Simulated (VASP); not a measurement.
# LiSi16C16 (a cell with a defect) in VASP: notebook, part 2 of 2

VASP 6.6.1. Earlier steps stand in the parts before.

### Step 4. Single point, PBE

INCAR reads:

```
PREC = Accurate
ENCUT = 650
EDIFF = 1E-6
ISMEAR = -1
SIGMA = 0.01
LREAL = Auto
LASPH = True
NELM = 120
ALGO = Normal
ISIF = 2
LWAVE = False
LCHARG = True
GGA = PE
LELF = True
LVHAR = True
NELECT = 132.0
NBANDS = 88
GGA_COMPAT = False
```

KPOINTS reads:

```
Automatic mesh
0
Gamma
  1 1 1
  0.25 0.25 0.25
```

POSCAR reads:

```
LiSi16C16
1.0
   -4.3797050000      4.3797050000     -4.3797050000
    4.3797050000      4.3797050000      4.3797050000
    4.3797050000     -4.3797050000     -4.3797050000
Si C Li
16 16 1
Direct
    0.0020300828      0.0033934567      0.7512131122
   -0.0010748725      0.2502679862      0.5013211190
    0.0005958045      0.5001434169      0.2695641439
    0.0004081934      0.7700666182     -0.0004441962
    0.2488527298     -0.0030049139      0.4979289713
    0.2790391313      0.2790594635      0.2782100267
    0.2705177661      0.5001458522     -0.0002653797
    0.2488251774      0.7500949647      0.7512933314
    0.4988243511     -0.0029605543      0.2481149245
    0.5022374150      0.2503725230     -0.0019200667
    0.5008483387      0.5001783247      0.7205491486
    0.5001819993      0.7211934363      0.4993068536
    0.7520924498      0.0034303834      0.0011939603
    0.7305317503      0.2303916011      0.7296698710
    0.7216903815      0.5002305868      0.5000388515
    0.7521821578      0.7500846283      0.2479802002
    0.0042555742      0.0120344345      0.0034084359
    0.0005045257      0.2527592336      0.7522150645
   -0.0032830882      0.5002296658      0.5077707592
    0.0005440851      0.7475406458      0.2470672779
    0.2505197997      0.0002114958      0.7496615545
    0.2423400422      0.2420246842      0.4995678812
    0.2423530199      0.5001065822      0.2414357538
    0.2480053059      0.7476361983     -0.0002927137
    0.4924508780     -0.0117352045      0.4915796232
    0.5005325529      0.2421440702      0.2415614883
    0.5086709898      0.5002279921     -0.0042038348
    0.5005082577      0.7583287566      0.7577649376
    0.7504496140      0.0001716120      0.2496250934
    0.7531170736      0.2528125945     -0.0003316241
    0.7588081689      0.5002587324      0.7578882289
    0.7586365235      0.7582669041      0.4996108724
    0.0005993232      0.5001562836     -0.0005032816
```

Launch:

```bash
cat potpaw_PBE.64/Si/POTCAR potpaw_PBE.64/C/POTCAR potpaw_PBE.64/Li_sv/POTCAR > POTCAR
mpirun -np 1 vasp_std > vasp.out
```

It took 1.9 min on 1 thread of Intel Xeon 8481C, shared host; peak memory 0.56 GiB.

Results (log left out):

```yaml
Free_energy: -225.8057 eV
Largest_force: 0.050 eV/Å
```

Forces on the atoms (eV/Å):
```
Si  -0.004  0.003  0.002
Si  -0.011 -0.001 -0.004
Si   0.027 -0.021 -0.021
Si   0.021  0.021  0.009
Si   0.002 -0.009 -0.010
Si  -0.004  0.008  0.009
Si  -0.029  0.034 -0.023
Si  -0.006  0.022 -0.008
Si  -0.012  0.011  0.005
Si  -0.004 -0.015 -0.009
Si   0.013 -0.007 -0.017
Si  -0.001 -0.001  0.009
Si   0.004 -0.010  0.006
Si  -0.028 -0.030  0.009
Si  -0.010  0.008 -0.011
Si   0.012 -0.001  0.003
C    0.005  0.006 -0.005
C   -0.012  0.001  0.001
C   -0.005 -0.004  0.010
C    0.016  0.008  0.006
C    0.000  0.002  0.002
C    0.000  0.013  0.004
C    0.007  0.002 -0.002
C    0.004  0.006  0.007
C    0.007 -0.003  0.003
C    0.013 -0.006  0.005
C   -0.002 -0.002  0.011
C   -0.012  0.002  0.008
C   -0.001  0.006 -0.007
C   -0.005 -0.012  0.002
C   -0.003 -0.006  0.007
C    0.006 -0.014  0.006
Li   0.013 -0.012 -0.007
```

Levels at points of the mesh, in eV from the Fermi level:
| k point | band 64 | band 65 | band 66 | band 67 | band 68 | band 69 |
| --- | --- | --- | --- | --- | --- | --- |
| (0.25, 0.25, 0.25) | -2.79 | -2.78 | -0.35 | 0.96 | 0.96 | 1.05 |

Caveat: the k points lie up to 1.01 Å⁻¹ apart, too coarse for converged energies, forces and pressures; the cell carries a net charge on a neutralising background, which shifts energy and pressure; the cell is charged against a uniform background, so pressure and absolute levels hang on convention.

### Step 5. Single point, PBE

Edit INCAR of step 4 so:

```diff
@@ -11,8 +11,6 @@
 LWAVE = False
-LCHARG = True
+LCHARG = False
 GGA = PE
-LELF = True
-LVHAR = True
-NELECT = 132.0
 NBANDS = 88
+NELECT = 130.0
 GGA_COMPAT = False
```

KPOINTS reads:

```
Automatic mesh
0
Gamma
  1 1 1
```

POSCAR reads:

```
LiSi16C16
1.0
   -4.3797049987      4.3797049987     -4.3797049987
    4.3797049987      4.3797049987      4.3797049987
    4.3797049987     -4.3797049987     -4.3797049987
Si C Li
16 16 1
Direct
   -0.0002060740      0.0014425431      0.7490614505
   -0.0001967434      0.2485939225      0.5018990780
   -0.0002349151      0.4999169048      0.2692535395
   -0.0001945374      0.7688611033      0.0003778054
    0.2469095212     -0.0015934217      0.4988935030
    0.2511510902      0.2527940880      0.2517709951
    0.2687325682      0.4999438277      0.0003936242
    0.2511522505      0.7512781421      0.7532160072
    0.4982964496     -0.0015679883      0.2475367041
    0.5012668774      0.2485725773      0.0003876833
    0.5012991505      0.4999302173      0.7490474980
    0.4982884655      0.7470696269      0.4988862685
    0.7484377871      0.0014375545      0.0003704391
    0.7308196126      0.2310005934      0.7314558189
    0.7484673442      0.4999449596      0.5018948858
    0.7526668549      0.7513054612      0.2517597070
   -0.0001933944      0.0085236511      0.0004185559
   -0.0002306580      0.2522093313      0.7526634182
   -0.0001890633      0.4999229385      0.5089218482
   -0.0002171785      0.7476651574      0.2480959105
    0.2497876547     -0.0000728807      0.7503901205
    0.2498164346      0.2499359892      0.5004371984
    0.2475267097      0.4999377389      0.2481079860
    0.2475412289      0.7476559633      0.0003720036
    0.4911969966     -0.0086572228      0.4918068413
    0.4997955336      0.2499433964      0.2504146573
    0.5083797287      0.4999404104      0.0004120187
    0.4998112186      0.7499307286      0.7503923603
    0.7498021121     -0.0000518218      0.2503647291
    0.7520494160      0.2522145712      0.0003745887
    0.7520733469      0.4999501408      0.7526454093
    0.7498078276      0.7499505670      0.5004054186
   -0.0002251719      0.4998935891      0.0003080433
```

Potentials or basis: VASP PAW PBE potentials, release 64 (Si, C, Li_sv).

Launch:

```bash
cat potpaw_PBE.64/Si/POTCAR potpaw_PBE.64/C/POTCAR potpaw_PBE.64/Li_sv/POTCAR > POTCAR
mpirun -np 1 vasp_gam > vasp.out
```

OUTCAR:

```text
PREC = Accurate
   ENCUT = 650
   EDIFF = 1E-6
   ISMEAR = -1
   LREAL = Auto
   LASPH = True
   NELM = 120
   ISIF = 2
   GGA = PE
   NELECT = 130.0

 ion  position               nearest neighbor table
   1  1.000  0.001  0.749-  17 1.89  18 1.89  32 1.90  21 1.90   4 3.00   2 3.06   5 3.08  16 3.08
                             7 3.09  14 3.09  10 3.11  15 3.11  12 3.11   8 3.11  13 3.11   6 3.11
   2  1.000  0.249  0.502-  19 1.89  18 1.89  22 1.90  29 1.90   3 3.00   1 3.06  16 3.08   5 3.08
                             7 3.09  14 3.09   6 3.11  11 3.11   9 3.11  13 3.11   8 3.11  15 3.11
   3  1.000  0.500  0.269-  19 1.82  30 1.94  20 1.94  23 1.94  33 2.04  15 3.00   8 3.00   2 3.00
                            13 3.09  16 3.09   5 3.09  10 3.09   6 3.09  12 3.09
   4  1.000  0.769  0.000-  17 1.82  20 1.94  31 1.94  24 1.94  33 2.04   1 3.00   6 3.00  13 3.00
                            15 3.09   9 3.09  11 3.09   8 3.09   5 3.09  16 3.09
   5  0.247  0.998  0.499-  25 1.89  20 1.89  21 1.90  22 1.90  14 3.00  16 3.06   1 3.08   2 3.08
                             3 3.09   4 3.09   8 3.11  10 3.11   6 3.11  11 3.11  12 3.11   9 3.11
   6  0.251  0.253  0.252-  17 1.89  23 1.89  26 1.90  22 1.90   4 3.00  12 3.06  11 3.08  15 3.08
                             3 3.09   7 3.09   2 3.11  10 3.11   9 3.11   5 3.11   1 3.11  13 3.11
   7  0.269  0.500  0.000-  27 1.82  24 1.94  23 1.94  18 1.94  33 2.04  10 3.00  11 3.00  16 3.00
                             9 3.09  12 3.09   2 3.09   1 3.09   8 3.09   6 3.09
   8  0.251  0.751  0.753-  19 1.89  24 1.89  21 1.90  28 1.90   3 3.00   9 3.06  13 3.08  10 3.08
                             4 3.09   7 3.09   5 3.11  12 3.11  11 3.11   1 3.11   2 3.11  15 3.11
   9  0.498  0.998  0.248-  25 1.89  24 1.89  26 1.90  29 1.90  14 3.00   8 3.06  10 3.08  13 3.08
[... 17 lines left out ...]
  19  1.000  0.500  0.509-   3 1.82   2 1.89   8 1.89  15 1.89
  20  1.000  0.748  0.248-  16 1.89   5 1.89   4 1.94   3 1.94  33 2.17
  21  0.250  1.000  0.750-   5 1.90  10 1.90   8 1.90   1 1.90
  22  0.250  0.250  0.500-  11 1.90   5 1.90   2 1.90   6 1.90
  23  0.248  0.500  0.248-  12 1.89   6 1.89   7 1.94   3 1.94  33 2.17
  24  0.248  0.748  0.000-   9 1.89   8 1.89   7 1.94   4 1.94  33 2.17
  25  0.491  0.991  0.492-  14 1.82  12 1.89   9 1.89   5 1.89
  26  0.500  0.250  0.250-   6 1.90  15 1.90   9 1.90  10 1.90
  27  0.508  0.500  0.000-   7 1.82  10 1.89  16 1.89  11 1.89
  28  0.500  0.750  0.750-  13 1.90  12 1.90  11 1.90   8 1.90
  29  0.750  1.000  0.250-  13 1.90   9 1.90   2 1.90  16 1.90
[... 213 lines left out ...]
 maximum number of plane-waves:      6312
 NGX is ok and might be reduce to    64
   NGX = 31   NGY = 31   NGZ = 31

 number of electron     129.9999998 magnetization

 Free energy of the ion-electron system (eV)
  ---------------------------------------------------
  ext. energy  EPLUGINS =         0.00000000
  ---------------------------------------------------
  free energy    TOTEN  =      -245.77841624 eV

  energy without entropy =     -245.77841624  energy(sigma->0) =     -245.77841624

 E-fermi :   8.4156     XC(G=0): -11.3050

 val. band max:        8.1604363675   @ k =   0.0000   0.0000   0.0000
 cond. band min:       9.4095265303   @ k =   0.0000   0.0000   0.0000
 fundamental gap:      1.2490901628
 Fermi energy:         8.4155813624

 k-point     1 :       0.0000    0.0000    0.0000
  band No.  band energies     occupation
      1     -37.8186      2.00000
      2      -7.1363      2.00000
      3      -4.3888      2.00000
      4      -4.3886      2.00000
      5      -4.3885      2.00000
      6      -4.2182      2.00000
[... 69 lines left out ...]
     76      13.4803      0.00000
     77      13.4806      0.00000
 [bands above 77 left out]

------------------------ aborting loop because EDIFF is reached ----------------------------------------

  FORCE on cell =-STRESS in cart. coord.  units (eV):
  Direction    XX          YY          ZZ          XY          YZ          ZX
  --------------------------------------------------------------------------------------
  -------------------------------------------------------------------------------------
  Total       -2.0636483     -2.0628843     -2.0689586     -0.0009507     -0.0026014     -0.0051536
  in kB       -9.8390167     -9.8353743     -9.8643351     -0.0045327     -0.0124029     -0.0245710
  external PRESSURE =      -9.8462420 kB  Pullay stress =       0.0000000 kB

 VOLUME and BASIS-vectors are now :
 -----------------------------------------------------------------------------
  energy-cutoff  :      650.00
  volume of cell :      336.04
      direct lattice vectors                 reciprocal lattice vectors
    -4.379704999  4.379704999 -4.379704999     0.000000000  0.114162940 -0.114162940
     4.379704999  4.379704999  4.379704999     0.114162940  0.114162940  0.000000000
     4.379704999 -4.379704999 -4.379704999     0.114162940  0.000000000 -0.114162940

 POSITION                                       TOTAL-FORCE (eV/Angst)
 -----------------------------------------------------------------------------------
     -1.09182      1.10445     -7.65315        -0.034433      0.053728      0.052378
     -1.09191      3.26944     -5.48825        -0.034437     -0.053723     -0.052374
     -1.00994      5.38891     -3.36844         0.010283     -0.007972     -0.011564
     -1.00981      7.74458     -1.01312         0.007970      0.005080      0.005397
      5.47634      3.26911      1.10633         0.032407     -0.047369      0.053253
      1.10988      1.10445     -1.09549         0.050959      0.053343     -0.033970
[... 25 lines left out ...]
      2.19225      4.37687     -2.19100        -0.000304     -0.000490     -0.000478
     -2.18798      6.56676     -2.19068        -0.001176      0.002621      0.000737
 -----------------------------------------------------------------------------------
    total drift:                                0.007928     -0.009224     -0.002638

  FREE ENERGIE OF THE ION-ELECTRON SYSTEM (eV)
  ---------------------------------------------------
  free  energy   TOTEN  =      -245.7784162413 eV

  energy  without entropy=     -245.7784162413  energy(sigma->0) =     -245.77841624
```

stdout:

```text
POSCAR found type information on POSCAR SiC Li
 POSCAR found :  3 types and      33 ions
 scaLAPACK will be used
 LDA part: xc-table for (Slater+PW92), standard interpolation
 POSCAR, INCAR and KPOINTS ok, starting setup
 FFT: planning ... GRIDC
 FFT: planning ... GRID_SOFT
 FFT: planning ... GRID
 WAVECAR not read
 entering main loop
 the old and the new charge density differ
 old charge density:   131.00000 new  130.00000
    0.350E+01
```

Wall time 85 s (1 thread of Intel Xeon 8481C, shared host); peak memory 0.52 GiB.

Results:

```yaml
Free_energy: -245.7784 eV
Largest_force: 0.142 eV/Å
```

Forces on the atoms (eV/Å):
```
Si  -0.034  0.054  0.052
Si  -0.034 -0.054 -0.052
Si   0.010 -0.008 -0.012
Si   0.008  0.005  0.005
Si   0.032 -0.047  0.053
Si   0.051  0.053 -0.034
Si  -0.006  0.005 -0.007
Si   0.053  0.032 -0.054
Si  -0.052  0.036  0.051
Si  -0.053 -0.031 -0.053
Si  -0.050  0.053  0.034
Si  -0.053 -0.049 -0.034
Si   0.052 -0.034  0.052
Si  -0.008 -0.005  0.006
Si   0.052 -0.052  0.035
Si   0.033  0.052 -0.048
C    0.000  0.002  0.001
C   -0.142  0.001 -0.001
C    0.003 -0.001  0.000
C    0.139 -0.001 -0.001
C    0.001 -0.002  0.000
C    0.000 -0.001  0.003
C    0.000 -0.002 -0.140
C    0.001  0.140  0.002
C   -0.001 -0.001  0.001
C   -0.001  0.000  0.000
C   -0.002  0.001  0.000
C    0.000 -0.001  0.001
C    0.003 -0.003 -0.003
C   -0.001 -0.142  0.001
C    0.000 -0.001  0.139
C    0.000  0.000  0.000
Li  -0.001  0.003  0.001
```

Levels at points of the mesh, in eV from the Fermi level:
```
           k point  band 61  band 62  band 63  band 64  band 65  band 66  band 67  band 68  band 69  band 70
(0.00, 0.00, 0.00)    -1.34    -1.34    -0.26    -0.26    -0.26     0.99     0.99     1.45     3.86     3.86
```

Caveat: the k points lie up to 1.01 Å⁻¹ apart, too coarse for converged energies, forces and pressures; the cell carries a net charge on a neutralising background, which shifts energy and pressure; the cell is charged against a uniform background, so pressure and absolute levels hang on convention.

### Step 6. Single point, PBE

INCAR reads:

```
SYSTEM = LiSi16C16
ALGO = Normal
EDIFF = 1E-6
ENCUT = 650
GGA = PE
GGA_COMPAT = .False.
ISIF = 2
ISMEAR = -1
LASPH = .True.
LCHARG = .False.
LREAL = Auto
LWAVE = .False.
NBANDS = 88
NELECT = 132.0
NELM = 120
PREC = Accurate
SIGMA = 0.01
```

KPOINTS reads:

```
Automatic mesh
0
Gamma
  1 1 1
  0.25 0.25 0.25
```

POSCAR reads:

```
LiSi16C16
1.0
   -4.3797049987      4.3797049987     -4.3797049987
    4.3797049987      4.3797049987      4.3797049987
    4.3797049987     -4.3797049987     -4.3797049987
Si C Li
16 16 1
Direct
    0.0020300828      0.0033934567      0.7512131122
   -0.0010748725      0.2502679862      0.5013211190
    0.0005958045      0.5001434169      0.2695641439
    0.0004081934      0.7700666182     -0.0004441962
    0.2488527298     -0.0030049139      0.4979289713
    0.2790391313      0.2790594635      0.2782100267
    0.2705177661      0.5001458522     -0.0002653797
    0.2488251774      0.7500949647      0.7512933314
    0.4988243511     -0.0029605543      0.2481149245
    0.5022374150      0.2503725230     -0.0019200667
    0.5008483387      0.5001783247      0.7205491486
    0.5001819993      0.7211934363      0.4993068536
    0.7520924498      0.0034303834      0.0011939603
    0.7305317503      0.2303916011      0.7296698710
    0.7216903815      0.5002305868      0.5000388515
    0.7521821578      0.7500846283      0.2479802002
    0.0042555742      0.0120344345      0.0034084359
    0.0005045257      0.2527592336      0.7522150645
   -0.0032830882      0.5002296658      0.5077707592
    0.0005440851      0.7475406458      0.2470672779
    0.2505197997      0.0002114958      0.7496615545
    0.2423400422      0.2420246842      0.4995678812
    0.2423530199      0.5001065822      0.2414357538
    0.2480053059      0.7476361983     -0.0002927137
    0.4924508780     -0.0117352045      0.4915796232
    0.5005325529      0.2421440702      0.2415614883
    0.5086709898      0.5002279921     -0.0042038348
    0.5005082577      0.7583287566      0.7577649376
    0.7504496140      0.0001716120      0.2496250934
    0.7531170736      0.2528125945     -0.0003316241
    0.7588081689      0.5002587324      0.7578882289
    0.7586365235      0.7582669041      0.4996108724
    0.0005993232      0.5001562836     -0.0005032816
```

Potentials or basis: VASP PAW PBE potentials, release 64 (Si, C, Li_sv).

Launch:

```bash
cat potpaw_PBE.64/Si/POTCAR potpaw_PBE.64/C/POTCAR potpaw_PBE.64/Li_sv/POTCAR > POTCAR
mpirun -np 1 vasp_std > vasp.out
```

Run time: 1.8 min. Hardware: 1 thread of Intel Xeon (Emerald Rapids), shared host; peak memory 0.56 GiB.

Results (log left out):

```
Free energy   : -225.8057 eV
Largest force : 0.050 eV/Å
```

Forces on the atoms (eV/Å):
```
Si  -0.004  0.003  0.002
Si  -0.011 -0.001 -0.004
Si   0.027 -0.021 -0.021
Si   0.021  0.021  0.009
Si   0.002 -0.009 -0.010
Si  -0.004  0.008  0.009
Si  -0.029  0.034 -0.023
Si  -0.006  0.022 -0.008
Si  -0.012  0.011  0.005
Si  -0.004 -0.015 -0.009
Si   0.013 -0.007 -0.017
Si  -0.001 -0.001  0.009
Si   0.004 -0.010  0.006
Si  -0.028 -0.030  0.009
Si  -0.010  0.008 -0.011
Si   0.012 -0.001  0.003
C    0.005  0.006 -0.005
C   -0.012  0.001  0.001
C   -0.005 -0.004  0.010
C    0.016  0.008  0.006
C    0.000  0.002  0.002
C    0.000  0.013  0.004
C    0.007  0.002 -0.002
C    0.004  0.006  0.007
C    0.007 -0.003  0.003
C    0.013 -0.006  0.005
C   -0.002 -0.002  0.011
C   -0.012  0.002  0.008
C   -0.001  0.006 -0.007
C   -0.005 -0.012  0.002
C   -0.003 -0.006  0.007
C    0.006 -0.014  0.006
Li   0.013 -0.012 -0.007
```

Levels at points of the mesh, in eV from the Fermi level:
| k point | band 64 | band 65 | band 66 | band 67 | band 68 | band 69 |
| --- | --- | --- | --- | --- | --- | --- |
| (0.25, 0.25, 0.25) | -2.79 | -2.78 | -0.35 | 0.96 | 0.96 | 1.05 |

Caveat: the k points lie up to 1.01 Å⁻¹ apart, too coarse for converged energies, forces and pressures; the cell carries a net charge on a neutralising background, which shifts energy and pressure; the cell is charged against a uniform background, so pressure and absolute levels hang on convention.
